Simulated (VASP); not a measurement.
# Be3Rh (I4/mmm) in VASP: a series of runs, part 2 of 2

VASP 6.6.1. The steps go on from the part before.

### 3 Single point, PBEsol, non-collinear spin, zero start, spin-orbit coupling

INCAR

```
ALGO = Normal
EDIFF = 1E-6
ENCUT = 600
GGA = PS
GGA_COMPAT = False
ISIF = 2
ISMEAR = -1
LASPH = True
LCHARG = False
LMAXMIX = 4
LORBIT = 11
LORBMOM = True
LREAL = False
LSORBIT = True
LWAVE = False
MAGMOM = 0 0 0 0 0 0 0 0 0 0 0 0
NBANDS = 35
NELM = 200
PREC = Accurate
SIGMA = 0.1
```

KPOINTS

```
k-points
0
Gamma
  9 9 9
```

POSCAR

```
Be3Rh
1.0
    4.2959960000      0.0000000000      0.0000000000
    1.8633794096      3.8708395482      0.0000000000
   -3.0796877570     -1.9354198069      2.2858816947
Be Rh
3 1
Direct
    0.7500000000      0.2500000000      0.5000000000
    0.2500000000      0.7500000000      0.5000000000
    0.5000000000      0.5000000000      0.0000000000
    0.0000000000      0.0000000000      0.0000000000
```

Potentials or basis: VASP PAW PBE potentials, release 64 (Be, Rh_pv).

The run is started by

```console
cat potpaw_PBE.64/Be/POTCAR potpaw_PBE.64/Rh_pv/POTCAR > POTCAR
mpirun -np 1 vasp_ncl > vasp.out
```

OUTCAR:

```text
EDIFF = 1E-6
   ENCUT = 600
   GGA = PS
   ISIF = 2
   ISMEAR = -1
   LASPH = True
   LORBIT = 11
   LREAL = False
   LSORBIT = True
   NELM = 200
   PREC = Accurate

 ion  position               nearest neighbor table
   1  0.750  0.250  0.500-   2 2.29   2 2.29   2 2.29   2 2.29   4 2.43   4 2.43   4 2.43   4 2.43

   2  0.250  0.750  0.500-   1 2.29   1 2.29   1 2.29   1 2.29   4 2.43   4 2.43   4 2.43   4 2.43

   3  0.500  0.500  0.000-   4 2.29   4 2.29   4 2.29   4 2.29
   4  0.000  0.000  0.000-   3 2.29   3 2.29   3 2.29   3 2.29   2 2.43   1 2.43   1 2.43   2 2.43
                             1 2.43   2 2.43   2 2.43   1 2.43

  LATTYP: Found a body centered tetragonal cell.
 ALAT       =     3.2327249640
 C/A-ratio  =     2.2503315672

  Lattice vectors:

 A1 = (   4.2959960000,   0.0000000000,   0.0000000000)
 A2 = (   1.8633794096,   3.8708395482,   0.0000000000)
 A3 = (  -3.0796877570,  -1.9354198069,   2.2858816947)

Analysis of symmetry for initial positions (statically):
=====================================================================
 Subroutine PRICEL returns:
 Original cell was already a primitive cell.

 Routine SETGRP: Setting up the symmetry group for a
 body centered tetragonal supercell.

 Subroutine GETGRP returns: Found 16 space group operations
 (whereof 16 operations were pure point group operations)
 out of a pool of 16 trial point group operations.

The static configuration has the point symmetry D_4h.

Analysis of symmetry for dynamics (positions and initial velocities):
=====================================================================
 Subroutine PRICEL returns:
 Original cell was already a primitive cell.

 Routine SETGRP: Setting up the symmetry group for a
 body centered tetragonal supercell.

 Subroutine GETGRP returns: Found 16 space group operations
 (whereof 16 operations were pure point group operations)
 out of a pool of 16 trial point group operations.

The dynamic configuration has the point symmetry D_4h.

[... 1085 lines left out ...]

 orbital moment (y)

 # of ion     p       d       tot
 ----------------------------------------
  1        -0.000   0.000  -0.000
  2        -0.000   0.000  -0.000
  3         0.000   0.000   0.000
  4        -0.000   0.000   0.000
 ----------------------------------------
           -0.000   0.000  -0.000

 orbital moment (z)

 # of ion     p       d       tot
 ----------------------------------------
  1         0.000   0.000   0.000
  2         0.000   0.000   0.000
  3         0.000   0.000   0.000
  4         0.000   0.000   0.000
 ----------------------------------------
            0.000   0.000   0.000

 Spin-Orbit-Coupling matrix elements

 Ion:    1  E_soc:     -0.0000070
 l=   1
     0.0000000    -0.0000011    -0.0000013
    -0.0000011     0.0000000    -0.0000012
    -0.0000013    -0.0000012     0.0000000
 l=   2
     0.0000000     0.0000000     0.0000000     0.0000000     0.0000000
     0.0000000     0.0000000     0.0000000     0.0000000     0.0000000
     0.0000000     0.0000000     0.0000000     0.0000000     0.0000000
     0.0000000     0.0000000     0.0000000     0.0000000     0.0000000
     0.0000000     0.0000000     0.0000000     0.0000000     0.0000000
 l=   3
     0.0000000     0.0000000     0.0000000     0.0000000     0.0000000     0.0000000     0.0000000
     0.0000000     0.0000000     0.0000000     0.0000000     0.0000000     0.0000000     0.0000000
     0.0000000     0.0000000     0.0000000     0.0000000     0.0000000     0.0000000     0.0000000
     0.0000000     0.0000000     0.0000000     0.0000000     0.0000000     0.0000000     0.0000000
[... 49 lines left out ...]
 l=   2
     0.0000000    -0.0016451     0.0000000    -0.0015528    -0.0058745
    -0.0016451     0.0000000    -0.0047736    -0.0016122    -0.0015424
     0.0000000    -0.0047736     0.0000000    -0.0044801     0.0000000
    -0.0015528    -0.0016122    -0.0044801     0.0000000    -0.0015124
    -0.0058745    -0.0015424     0.0000000    -0.0015124     0.0000000
 l=   3
     0.0000000     0.0000000     0.0000000     0.0000000     0.0000000     0.0000000     0.0000000
     0.0000000     0.0000000     0.0000000     0.0000000     0.0000000     0.0000000     0.0000000
     0.0000000     0.0000000     0.0000000     0.0000000     0.0000000     0.0000000     0.0000000
     0.0000000     0.0000000     0.0000000     0.0000000     0.0000000     0.0000000     0.0000000
     0.0000000     0.0000000     0.0000000     0.0000000     0.0000000     0.0000000     0.0000000
     0.0000000     0.0000000     0.0000000     0.0000000     0.0000000     0.0000000     0.0000000
     0.0000000     0.0000000     0.0000000     0.0000000     0.0000000     0.0000000     0.0000000

 total charge

# of ion       s       p       d       tot
------------------------------------------
    1        0.410   0.668   0.000   1.078
    2        0.410   0.668   0.000   1.078
    3        0.439   0.659   0.000   1.098
    4        0.429   6.374   7.275  14.078
--------------------------------------------------
tot          1.688   8.368   7.275  17.332

 magnetization (x)

# of ion       s       p       d       tot
------------------------------------------
    1        0.000  -0.000   0.000  -0.000
    2        0.000  -0.000   0.000  -0.000
    3        0.000  -0.000   0.000  -0.000
    4       -0.000   0.000  -0.000  -0.000
--------------------------------------------------
tot          0.000  -0.000  -0.000  -0.000

 magnetization (y)

# of ion       s       p       d       tot
------------------------------------------
    1        0.000   0.000   0.000   0.000
    2        0.000   0.000   0.000   0.000
    3       -0.000  -0.000   0.000  -0.000
    4        0.000  -0.000   0.000   0.000
--------------------------------------------------
tot          0.000   0.000   0.000   0.000

 magnetization (z)

# of ion       s       p       d       tot
------------------------------------------
    1        0.000   0.000   0.000   0.000
    2        0.000   0.000   0.000   0.000
    3        0.000   0.000   0.000   0.000
    4        0.000  -0.000   0.000   0.000
--------------------------------------------------
tot          0.000   0.000   0.000   0.000
```

OSZICAR:

```text
N       E                     dE             d eps       ncg     rms          rms(c)
DAV:   1     0.185463607367E+03    0.18546E+03   -0.12144E+04  5458   0.132E+03
DAV:   2    -0.170862360450E+02   -0.20255E+03   -0.19414E+03  5526   0.381E+02
DAV:   3    -0.237620902886E+02   -0.66759E+01   -0.65294E+01  6781   0.738E+01
DAV:   4    -0.238508444015E+02   -0.88754E-01   -0.88475E-01  6257   0.802E+00
DAV:   5    -0.238522657258E+02   -0.14213E-02   -0.14209E-02  6528   0.103E+00    0.156E+01
DAV:   6    -0.231785653027E+02    0.67370E+00   -0.14143E+01  5790   0.383E+01    0.716E+00
DAV:   7    -0.220626436968E+02    0.11159E+01   -0.33860E+00  5503   0.211E+01    0.174E+00
DAV:   8    -0.220530243989E+02    0.96193E-02   -0.91650E-02  6242   0.197E+00    0.115E+00
DAV:   9    -0.220447082037E+02    0.83162E-02   -0.91283E-03  6088   0.901E-01    0.453E-01
DAV:  10    -0.220444681198E+02    0.24008E-03   -0.51905E-04  6279   0.152E-01    0.105E-01
DAV:  11    -0.220444169554E+02    0.51164E-04   -0.27156E-04  5986   0.178E-01    0.256E-02
DAV:  12    -0.220444150820E+02    0.18734E-05   -0.20865E-05  6212   0.486E-02    0.977E-03
DAV:  13    -0.220444150152E+02    0.66841E-07   -0.10960E-06  4797   0.113E-02
   1 F= -.22044415E+02 E0= -.22023206E+02  d E =-.424172E-01  mag=     0.0000    -0.0000    -0.0000
```

Wall time 13 min (1 thread of Intel Xeon 8259CL, shared host); peak memory 0.49 GiB.

Results:

* Free energy: -22.0444 eV
* Pressure: -2.1 GPa
* Net moment: 0.00 μB per cell
* Valence electrons inside the program's atomic spheres: Be 1.08, 1.10 (each value once); Rh 14.08

Moments on the atoms (μB; x, y, z):
```
Be  0.00 0.00 0.00
Be  0.00 0.00 0.00
Be  0.00 0.00 0.00
Rh  0.00 0.00 0.00
```

Caveat: the PAW data sets were made with another functional, which shifts forces and pressure a little.
